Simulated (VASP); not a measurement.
# DyC2 (I4/mmm) in VASP: equation of state

Aim: energy against volume of DyC2 in PBE, for its equilibrium volume and stiffness.

Everything below comes from runs of VASP 6.6.1. Logs are shortened: lines on timing, memory, paths and dates and some standing lists are left out, and cuts for length are marked.

### Step 1. The crystal as given

It takes space group I4/mmm (No. 139, tetragonal). The conventional cell has a = 3.659 Å, b = 3.659 Å, c = 6.185 Å, α = 90.00°, β = 90.00°, γ = 90.00°. Dy (site symmetry 4/mmm) is surrounded by 10 C at 2.44 to 2.67 Å. Around C (site symmetry 4mm) lie 1 C at 1.30 Å.

The cell comes from a database or a generator and needn't be the stable form of this composition.

### Step 2. Equation of state, PBE, collinear spin, ferromagnetic start, 13.25 Å³/atom (volume scaled by 0.96)

INCAR reads:

```
SYSTEM = DyC2
  PREC = Accurate
  ENCUT = 520
  EDIFF = 1E-7
  ISMEAR = -1
  SIGMA = 0.05
  LREAL = .FALSE.
  LASPH = .TRUE.
  NELM = 100
  ALGO = Normal
  ISIF = 2
  LWAVE = .FALSE.
  LCHARG = .FALSE.
  ISPIN = 2
  MAGMOM = 5 0 0
  LORBIT = 11
  LMAXMIX = 6
  GGA = PE
  NBANDS = 25
```

KPOINTS reads:

```
Automatic mesh
0
G
  10 10 10
  0 0 0
```

POSCAR reads:

```
DyC2
1.0
   -1.8046714415      1.8046714415      3.0506171118
    1.8046714415     -1.8046714415      3.0506171118
    1.8046714415      1.8046714415     -3.0506171118
Dy C
1 2
Direct
    0.0000000000      0.0000000000      0.0000000000
    0.6047418500      0.6047418500      0.0000000000
    0.3952581500      0.3952581500      0.0000000000
```

Potentials or basis: VASP PAW PBE potentials, release 64 (Dy, C).

On the command line:

```bash
cat potpaw_PBE.64/Dy/POTCAR potpaw_PBE.64/C/POTCAR > POTCAR
mpirun -np 1 vasp_std > vasp.out
```

OUTCAR:

```text
SYSTEM = DyC2
   PREC = Accurate
   ENCUT = 520
   EDIFF = 1E-7
   ISMEAR = -1
   LREAL = .FALSE.
   LASPH = .TRUE.
   NELM = 100
   ISIF = 2
   ISPIN = 2
   LORBIT = 11
   GGA = PE

 Found    102 irreducible k-points:

 Following reciprocal coordinates:
            Coordinates               Weight
  0.000000  0.000000  0.000000      1.000000
  0.100000 -0.000000  0.000000      8.000000
  0.200000 -0.000000  0.000000      8.000000
  0.300000 -0.000000  0.000000      8.000000
  0.400000 -0.000000  0.000000      8.000000
  0.500000 -0.000000  0.000000      4.000000
   k-points           NKPTS =    102   k-points in BZ     NKDIM =    102   number of bands    NBANDS=     25
   number of dos      NEDOS =    301   number of ions     NIONS =      3
   total plane-waves  NPLWV =  27000
   dimension x,y,z NGX =    30 NGY =   30 NGZ =   30
   dimension x,y,z NGXF=    60 NGYF=   60 NGZF=   60
   ions per type =               1   2
   NGX,Y,Z   is equivalent  to a cutoff of  12.54, 12.54, 12.54 a.u.
   NGXF,Y,Z  is equivalent  to a cutoff of  25.08, 25.08, 25.08 a.u.
 SYSTEM =  DyC2
   PREC   = accura    normal or accurate (medium, high low for compatibility)
   ISTART =      0    job   : 0-new  1-cont  2-samecut
   ICHARG =      2    charge: 1-file 2-atom 10-const
   ISPIN  =      2    spin polarized calculation?
   LNONCOLLINEAR =      F non collinear calculations
   LSORBIT =      F    spin-orbit coupling
   LASPH  =      T    aspherical Exc in radial PAW
   ENCUT  =  520.0 eV  38.22 Ry    6.18 a.u.   7.40  7.40  7.40*2*pi/ulx,y,z
   NELM   =    100;   NELMIN=  2; NELMDL= -5     # of ELM steps
   EDIFF  = 0.1E-06   stopping-criterion for ELM
   LREAL  =      F    real-space projection
   EDIFFG = 0.1E-05   stopping-criterion for IOM
   NSW    =      0    number of steps for IOM
   IBRION =     -1    ionic relax: 0-MD 1-quasi-New 2-CG
   NFREE  =      0    steps in history (QN), initial steepest desc. (CG)
   ISIF   =      2    stress and relaxation
   ISYM   =      2    0-nonsym 1-usesym 2-fastsym
   POTIM  = 0.5000    time-step for ionic-motion
   TEBEG  =    0.0;   TEEND  =   0.0 temperature during run
   PSTRESS=    0.0 pullay stress
   NELECT =      28.0000    total number of electrons
   NUPDOWN=      -1.0000    fix difference up-down
   EMIN   =  10.00;   EMAX   =-10.00  energy-range for DOS
   EFERMI =   0.00;   METHOD = LEGACY
   ISMEAR =    -1;   SIGMA  =   0.05  broadening in eV -4-tet -1-fermi 0-gaus
   EFERMI_NEDOS =   21; number of points for ismear=-14 and -15
   IALGO  =     38    algorithm
   IMIX   =      4    mixing-type and parameters
     AMIX     =   0.40;   BMIX     =  1.00
     AMIX_MAG =   1.60;   BMIX_MAG =  1.00
  volume/ion in A,a.u.               =      13.25        89.40
  Fermi-wavevector in a.u.,A,eV,Ry     =   1.456732  2.752823 28.872470  2.122067
  Thomas-Fermi vector in A             =   2.573615
   LORBIT       =     11    0 simple, 1 ext, 2 COOP (PROOUT), +10 PAW based schemes
   GGA     = PE    functional components
   LHFCALC =     F    Hartree Fock is set to
   AEXX    =    0.0000 exact exchange contribution
   IVDW    =     0    specifies the selected vdW correction
   LEPSILON=     F    determine dielectric tensor
   LRPA    =     F    only Hartree local field effects (RPA)
 spin polarized calculation
  energy-cutoff  :      520.00
  volume of cell :       39.74
 maximum number of plane-waves:      1097
 NGX is ok and might be reduce to    30
   NGX = 15   NGY = 15   NGZ = 15

 number of electron      27.9999999 magnetization       4.5821541

 Free energy of the ion-electron system (eV)
  ---------------------------------------------------
  ext. energy  EPLUGINS =         0.00000000
  ---------------------------------------------------
  free energy    TOTEN  =       -26.82922313 eV

  energy without entropy =      -26.77127920  energy(sigma->0) =      -26.80025117

 E-fermi :   4.5185     XC(G=0): -11.4142

 val. band max:        4.5184186489   @ k =   0.2000  -0.0000   0.0000
 cond. band min:       4.5186590587   @ k =   0.5000   0.2000   0.1000
 fundamental gap:      0.0002404099
 Fermi energy:         4.5185497227

 spin component 1

 k-point     1 :       0.0000    0.0000    0.0000
  band No.  band energies     occupation
      1     -42.2015      1.00000
      2     -17.9087      1.00000
      3     -17.9087      1.00000
      4     -17.7851      1.00000
      5     -11.0284      1.00000
      6      -1.1388      1.00000
[... 17 lines left out ...]
     24      14.1283      0.00000
     25      15.1745      0.00000

 k-point     2 :       0.1000   -0.0000    0.0000
  band No.  band energies     occupation
      1     -42.1989      1.00000
      2     -17.9682      1.00000
      3     -17.9068      1.00000
      4     -17.7991      1.00000
      5     -10.9200      1.00000
      6      -1.4216      1.00000
[... 17 lines left out ...]
     24      13.8485      0.00000
     25      14.9026      0.00000

 k-point     3 :       0.2000   -0.0000    0.0000
  band No.  band energies     occupation
      1     -42.1922      1.00000
      2     -18.1245      1.00000
      3     -17.9018      1.00000
      4     -17.8277      1.00000
      5     -10.6384      1.00000
      6      -1.9056      1.00000
[... 17 lines left out ...]
     24      14.2824      0.00000
     25      15.0864      0.00000

 k-point     4 :       0.3000   -0.0000    0.0000
  band No.  band energies     occupation
      1     -42.1839      1.00000
      2     -18.3091      1.00000
      3     -17.8955      1.00000
      4     -17.8588      1.00000
      5     -10.2917      1.00000
      6      -2.3885      1.00000
[... 17 lines left out ...]
     24      13.5713      0.00000
     25      16.5789      0.00000

 k-point     5 :       0.4000   -0.0000    0.0000
  band No.  band energies     occupation
      1     -42.1772      1.00000
      2     -18.4507      1.00000
      3     -17.8904      1.00000
      4     -17.8830      1.00000
      5     -10.0084      1.00000
      6      -2.7558      1.00000
[... 17 lines left out ...]
     24      13.0045      0.00000
     25      16.0096      0.00000

 k-point     6 :       0.5000   -0.0000    0.0000
  band No.  band energies     occupation
      1     -42.1746      1.00000
      2     -18.5031      1.00000
      3     -17.8921      1.00000
      4     -17.8884      1.00000
      5      -9.8988      1.00000
      6      -2.8951      1.00000
[... 17 lines left out ...]
     24      13.1717      0.00000
     25      15.4568      0.00000

 [... further k-points ...]

 spin component 2

 k-point     1 :       0.0000    0.0000    0.0000
  band No.  band energies     occupation
      1     -40.1408      1.00000
      2     -16.4657      1.00000
      3     -16.4657      1.00000
      4     -16.3183      1.00000
      5     -11.0281      1.00000
      6      -1.0924      1.00000
[... 17 lines left out ...]
     24      14.5121      0.00000
     25      15.4689      0.00000

 k-point     2 :       0.1000   -0.0000    0.0000
  band No.  band energies     occupation
      1     -40.1377      1.00000
      2     -16.5454      1.00000
      3     -16.4633      1.00000
      4     -16.3361      1.00000
      5     -10.9014      1.00000
      6      -1.3606      1.00000
[... 17 lines left out ...]
     24      14.2272      0.00000
     25      15.2072      0.00000

 k-point     3 :       0.2000   -0.0000    0.0000
  band No.  band energies     occupation
      1     -40.1294      1.00000
      2     -16.7505      1.00000
      3     -16.4568      1.00000
      4     -16.3712      1.00000
      5     -10.5792      1.00000
      6      -1.8604      1.00000
[... 17 lines left out ...]
     24      14.5897      0.00000
     25      15.3197      0.00000

 k-point     4 :       0.3000   -0.0000    0.0000
  band No.  band energies     occupation
      1     -40.1192      1.00000
      2     -16.9854      1.00000
      3     -16.4487      1.00000
      4     -16.4092      1.00000
      5     -10.1936      1.00000
      6      -2.3638      1.00000
[... 17 lines left out ...]
     24      13.8784      0.00000
     25      16.8426      0.00000

 k-point     5 :       0.4000   -0.0000    0.0000
  band No.  band energies     occupation
      1     -40.1108      1.00000
      2     -17.1612      1.00000
      3     -16.4420      1.00000
      4     -16.4387      1.00000
      5      -9.8853      1.00000
      6      -2.7436      1.00000
[... 17 lines left out ...]
     24      13.2902      0.00000
     25      16.4767      0.00000

 k-point     6 :       0.5000   -0.0000    0.0000
  band No.  band energies     occupation
      1     -40.1077      1.00000
      2     -17.2255      1.00000
      3     -16.4498      1.00000
      4     -16.4395      1.00000
      5      -9.7672      1.00000
      6      -2.8868      1.00000
[... 17 lines left out ...]
     24      13.8103      0.00000
     25      15.9411      0.00000

 [... further k-points ...]
[... 5 lines left out ...]
  --------------------------------------------------------------------------------------
  -------------------------------------------------------------------------------------
  Total        1.8773270      1.8773270      3.5814126      0.0000000      0.0000000      0.0000000
  in kB       75.6844276     75.6844276    144.3846258      0.0000000      0.0000000      0.0000000
  external PRESSURE =      98.5844937 kB  Pullay stress =       0.0000000 kB

 VOLUME and BASIS-vectors are now :
 -----------------------------------------------------------------------------
  energy-cutoff  :      520.00
  volume of cell :       39.74
      direct lattice vectors                 reciprocal lattice vectors
    -1.804671442  1.804671442  3.050617112     0.000000000  0.277058742  0.163901264
     1.804671442 -1.804671442  3.050617112     0.277058742  0.000000000  0.163901264
     1.804671442  1.804671442 -3.050617112     0.277058742  0.277058742  0.000000000

 POSITION                                       TOTAL-FORCE (eV/Angst)
 -----------------------------------------------------------------------------------
      0.00000      0.00000      0.00000         0.000000      0.000000     -0.000000
      0.00000      0.00000      3.68967        -0.000000     -0.000000      0.919484
      0.00000      0.00000      2.41156        -0.000000     -0.000000     -0.919484
 -----------------------------------------------------------------------------------
    total drift:                                0.000000      0.000000      0.000000

  FREE ENERGIE OF THE ION-ELECTRON SYSTEM (eV)
  ---------------------------------------------------
  free  energy   TOTEN  =       -26.8292231335 eV

  energy  without entropy=      -26.7712792032  energy(sigma->0) =      -26.80025117

 total charge

# of ion       s       p       d       f       tot
--------------------------------------------------
    1        2.080   5.910   0.565   9.234  17.789
    2        0.927   1.623   0.000   0.000   2.550
    3        0.927   1.623   0.000   0.000   2.550
--------------------------------------------------
tot          3.935   9.156   0.565   9.234  22.890

 magnetization (x)

# of ion       s       p       d       f       tot
--------------------------------------------------
    1        0.002  -0.055   0.008   4.639   4.594
    2       -0.002  -0.017   0.000   0.000  -0.019
    3       -0.002  -0.017   0.000   0.000  -0.019
--------------------------------------------------
tot         -0.002  -0.089   0.008   4.639   4.555
```

Run time: 13 min. Hardware: 1 thread of Intel Xeon Platinum 8488C (Sapphire Rapids), shared host; peak memory 0.32 GiB.

Results:

| Item | Value |
| --- | --- |
| Free energy | -26.8292 eV |
| Pressure | 9.9 GPa |
| Largest force | 0.919 eV/Å |
| Band gap on the k mesh | none (metal or under the smearing width) |
| Net moment | 4.58 μB per cell |
| Site moments | Dy +4.59; C -0.02 μB |
| Valence electrons inside the program's atomic spheres | Dy 17.79; C 2.55 |

Caveat: the magnetic or orbital state may not be the lowest; spin-orbit coupling is left out, which moves the levels of the heavy elements; without U or exact exchange the f levels are misplaced, which can shift volumes.

[end of part 1 of 2]
